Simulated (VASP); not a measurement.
# YSb (Fm-3m) in VASP: further runs

The runs below take YSb through single point, with PBE-based screened hybrid, r2SCAN, PBEsol.

Program: VASP 6.6.1. These are calculated values, not measurements. Logs are shortened: lines on timing, memory, paths and dates and some standing lists are left out, and cuts for length are marked.

## (1) The structure

The structure is cubic, space group Fm-3m (No. 225). Conventional cell: a = 6.190 Å, b = 6.190 Å, c = 6.190 Å, α = 90.00°, β = 90.00°, γ = 90.00°. Sb (site symmetry m-3m) is surrounded by 6 Y at 3.10 Å. Y (site symmetry m-3m) has 6 Sb at 3.10 Å as nearest neighbours.

## (2) Single point, PBE-based screened hybrid

POSCAR

```
YSb
1.0
    0.0000000000      3.0950000000      3.0950000000
    3.0950000000      0.0000000000      3.0950000000
    3.0950000000      3.0950000000      0.0000000000
Sb Y
1 1
Direct
    0.0000000000      0.0000000000      0.0000000000
    0.5000000000      0.5000000000      0.5000000000
```

INCAR.step1

```
ALGO = Normal
EDIFF = 1E-5
ENCUT = 520
GGA = PE
ISIF = 2
ISMEAR = -1
LASPH = True
LCHARG = False
LREAL = False
LWAVE = True
NBANDS = 15
NELM = 80
PREC = Accurate
SIGMA = 0.1
```

INCAR.step2

```
AEXX = 0.25
ALGO = Normal
EDIFF = 1E-6
ENCUT = 520
GGA = PE
HFSCREEN = 0.3
ISIF = 2
ISMEAR = -1
ISTART = 1
LASPH = True
LCHARG = False
LHFCALC = True
LREAL = False
LWAVE = False
NBANDS = 15
NELM = 80
PREC = Accurate
PRECFOCK = Normal
SIGMA = 0.1
```

KPOINTS

```
k-points
0
Gamma
  4 4 4
```

Potentials or basis: VASP PAW PBE potentials, release 64 (Sb, Y_sv).

On the command line:

```console
cat potpaw_PBE.64/Sb/POTCAR potpaw_PBE.64/Y_sv/POTCAR > POTCAR
cp INCAR.step1 INCAR
mpirun -np 1 vasp_std > vasp.out
cp INCAR.step2 INCAR
mpirun -np 1 vasp_std > vasp.out
```

OUTCAR:

```text
AEXX = 0.25
   EDIFF = 1E-6
   ENCUT = 520
   GGA = PE
   HFSCREEN = 0.3
   ISIF = 2
   ISMEAR = -1
   ISTART = 1
   LASPH = True
   LHFCALC = True
   LREAL = False
   NELM = 80
   PREC = Accurate
   PRECFOCK = Normal

 ion  position               nearest neighbor table
   1  0.000  0.000  0.000-   2 3.10   2 3.10   2 3.10   2 3.10   2 3.10   2 3.10
   2  0.500  0.500  0.500-   1 3.10   1 3.10   1 3.10   1 3.10   1 3.10   1 3.10

  LATTYP: Found a face centered cubic cell.
 ALAT       =     6.1900000000

  Lattice vectors:

 A1 = (   0.0000000000,   3.0950000000,   3.0950000000)
 A2 = (   3.0950000000,   0.0000000000,   3.0950000000)
 A3 = (   3.0950000000,   3.0950000000,   0.0000000000)

Analysis of symmetry for initial positions (statically):
=====================================================================
 Subroutine PRICEL returns:
 Original cell was already a primitive cell.

 Routine SETGRP: Setting up the symmetry group for a
 face centered cubic supercell.

 Subroutine GETGRP returns: Found 48 space group operations
 (whereof 48 operations were pure point group operations)
 out of a pool of 48 trial point group operations.

The static configuration has the point symmetry O_h .

Analysis of symmetry for dynamics (positions and initial velocities):
=====================================================================
 Subroutine PRICEL returns:
 Original cell was already a primitive cell.

 Routine SETGRP: Setting up the symmetry group for a
 face centered cubic supercell.

 Subroutine GETGRP returns: Found 48 space group operations
 (whereof 48 operations were pure point group operations)
 out of a pool of 48 trial point group operations.

The dynamic configuration has the point symmetry O_h .

 Subroutine INISYM returns: Found 48 space group operations
 (whereof 48 operations are pure point group operations),
 and found     1 'primitive' translations

----------------------------------------------------------------------------------------

                                     Primitive cell

  volume of cell :      59.2942

  direct lattice vectors                    reciprocal lattice vectors
     0.000000000  3.095000000  3.095000000    -0.161550889  0.161550889  0.161550889
     3.095000000  0.000000000  3.095000000     0.161550889 -0.161550889  0.161550889
     3.095000000  3.095000000  0.000000000     0.161550889  0.161550889 -0.161550889
[... 84 lines left out ...]
   IALGO  =     38    algorithm
   IMIX   =      1    mixing-type and parameters
     AMIX     =   0.40;   BMIX     =  1.00
     AMIX_MAG =   1.60;   BMIX_MAG =  1.00
  volume/ion in A,a.u.               =      29.65       200.07
  Fermi-wavevector in a.u.,A,eV,Ry     =   1.057899  1.999139 15.226962  1.119150
  Thomas-Fermi vector in A             =   2.193189
   LORBIT       =      0    0 simple, 1 ext, 2 COOP (PROOUT), +10 PAW based schemes
   GGA     = PE    functional components
   LHFCALC =     T    Hartree Fock is set to
   PRECFOCK=normal    Normal, Fast or Accurate (Low or Medium for compatibility)
   ENCUT4O =  -1.0   cutoff for four orbital integrals eV
   NKREDX  =     1    reduce k-point grid by
   NKREDY  =     1    reduce k-point grid by
   NKREDZ  =     1    reduce k-point grid by
   AEXX    =    0.2500 exact exchange contribution
   HFSCREEN=    0.3000 screening length (either q_TF or 0.3 A-1)
   HFSCREENC=   0.3000 screening length for correlation (either q_TF or 0.3 A-1)
   ENCUTFOCK=  -1.0 apply spherical cutoff to Coloumb kernel
   IVDW    =     0    specifies the selected vdW correction
   LEPSILON=     F    determine dielectric tensor
   LRPA    =     F    only Hartree local field effects (RPA)
 non-spin polarized calculation
  energy-cutoff  :      520.00
  volume of cell :       59.29
 maximum number of plane-waves:      1639
 NGX is ok and might be reduce to    36
  NGX = 28; NGY = 28; NGZ = 28

 number of electron      15.9999999 magnetization

 Free energy of the ion-electron system (eV)
  ---------------------------------------------------
  ext. energy  EPLUGINS =         0.00000000
  ---------------------------------------------------
  free energy    TOTEN  =       -14.70759593 eV

  energy without entropy =      -14.70370265  energy(sigma->0) =      -14.70564929

 E-fermi :   5.0965     XC(G=0):  -8.1814

 val. band max:        4.7848663811   @ k =   0.5000   0.5000   0.0000
 cond. band min:       5.4827404983   @ k =   0.2500   0.2500   0.0000
 fundamental gap:      0.6978741172
 Fermi energy:         5.0965133303

 k-point     1 :       0.0000    0.0000    0.0000
  band No.  band energies     occupation
      1     -41.0203      2.00000
      2     -19.6361      2.00000
      3     -19.6361      2.00000
      4     -19.6361      2.00000
      5      -5.8493      2.00000
      6       5.6699      0.00645
      7       5.6699      0.00645
      8       5.6699      0.00645
      9       6.5024      0.00000
     10       6.5024      0.00000
     11       6.5024      0.00000
     12       7.0306      0.00000
     13       7.0306      0.00000
     14       9.4833      0.00000
[... 113 lines left out ...]
      2     -19.7063      2.00000
      3     -19.7063      2.00000
      4     -19.6756      2.00000
      5      -4.2776      2.00000
      6       2.2536      2.00000
      7       2.2536      2.00000
      8       2.4794      2.00000
      9       7.8013      0.00000
     10       7.8013      0.00000
     11       8.1779      0.00000
     12       9.2624      0.00000
     13       9.5545      0.00000
     14      13.2273      0.00000
     15      13.9101      0.00000

------------------------ aborting loop because EDIFF is reached ----------------------------------------

  FORCE on cell =-STRESS in cart. coord.  units (eV):
  Direction    XX          YY          ZZ          XY          YZ          ZX
  --------------------------------------------------------------------------------------
  -------------------------------------------------------------------------------------
  Total       -0.1480666     -0.1480666     -0.1480666     -0.0000000      0.0000000     -0.0000000
  in kB       -4.0008823     -4.0008823     -4.0008823     -0.0000000      0.0000000     -0.0000000
  external PRESSURE =      -4.0008823 kB  Pullay stress =       0.0000000 kB

 VOLUME and BASIS-vectors are now :
 -----------------------------------------------------------------------------
  energy-cutoff  :      520.00
  volume of cell :       59.29
      direct lattice vectors                 reciprocal lattice vectors
     0.000000000  3.095000000  3.095000000    -0.161550889  0.161550889  0.161550889
     3.095000000  0.000000000  3.095000000     0.161550889 -0.161550889  0.161550889
     3.095000000  3.095000000  0.000000000     0.161550889  0.161550889 -0.161550889

 POSITION                                       TOTAL-FORCE (eV/Angst)
 -----------------------------------------------------------------------------------
      0.00000      0.00000      0.00000         0.000000     -0.000000      0.000000
      3.09500      3.09500      3.09500        -0.000000      0.000000     -0.000000
 -----------------------------------------------------------------------------------
    total drift:                               -0.000001     -0.000002     -0.000002

  FREE ENERGIE OF THE ION-ELECTRON SYSTEM (eV)
  ---------------------------------------------------
  free  energy   TOTEN  =       -14.7075959261 eV

  energy  without entropy=      -14.7037026527  energy(sigma->0) =      -14.70564929
```

OSZICAR.step1:

```text
N       E                     dE             d eps       ncg     rms          rms(c)
DAV:   1     0.505772227404E+02    0.50577E+02   -0.67184E+03   240   0.903E+02
DAV:   2    -0.983150533684E+01   -0.60409E+02   -0.57493E+02   317   0.204E+02
DAV:   3    -0.135472852426E+02   -0.37158E+01   -0.36795E+01   383   0.361E+01
DAV:   4    -0.136691581427E+02   -0.12187E+00   -0.12184E+00   315   0.521E+00
DAV:   5    -0.136731274160E+02   -0.39693E-02   -0.39690E-02   333   0.749E-01    0.247E+01
DAV:   6    -0.129565675967E+02    0.71656E+00   -0.86836E-01   247   0.534E+00    0.181E+01
DAV:   7    -0.129141036219E+02    0.42464E-01   -0.64785E-01   341   0.460E+00    0.401E+00
DAV:   8    -0.128874495352E+02    0.26654E-01   -0.17878E-01   254   0.258E+00    0.447E-01
DAV:   9    -0.128851366183E+02    0.23129E-02   -0.11421E-02   289   0.733E-01    0.207E-01
DAV:  10    -0.128852038645E+02   -0.67246E-04   -0.63200E-04   311   0.173E-01    0.226E-01
DAV:  11    -0.128852322749E+02   -0.28410E-04   -0.94768E-05   276   0.866E-02    0.864E-02
DAV:  12    -0.128852280354E+02    0.42395E-05   -0.48867E-06   218   0.187E-02
   1 F= -.12885228E+02 E0= -.12881091E+02  d E =-.827435E-02
```

Wall time 9.2 min (1 thread of Intel Xeon 6975P-C (Granite Rapids), shared host); peak memory 0.34 GiB.

Results:

* Free energy: -14.7076 eV
* Pressure: -0.4 GPa
* Band gap on the k mesh: none (metal or under the smearing width)

Caveat: the k mesh is coarse (spacing up to 0.44 Å⁻¹), so the values aren't converged; the PAW data sets were made with another functional, which shifts forces and pressure a little. Spin-orbit coupling is left out, which matters for the levels of Sb.

(Part 1 of 2 ends here.)
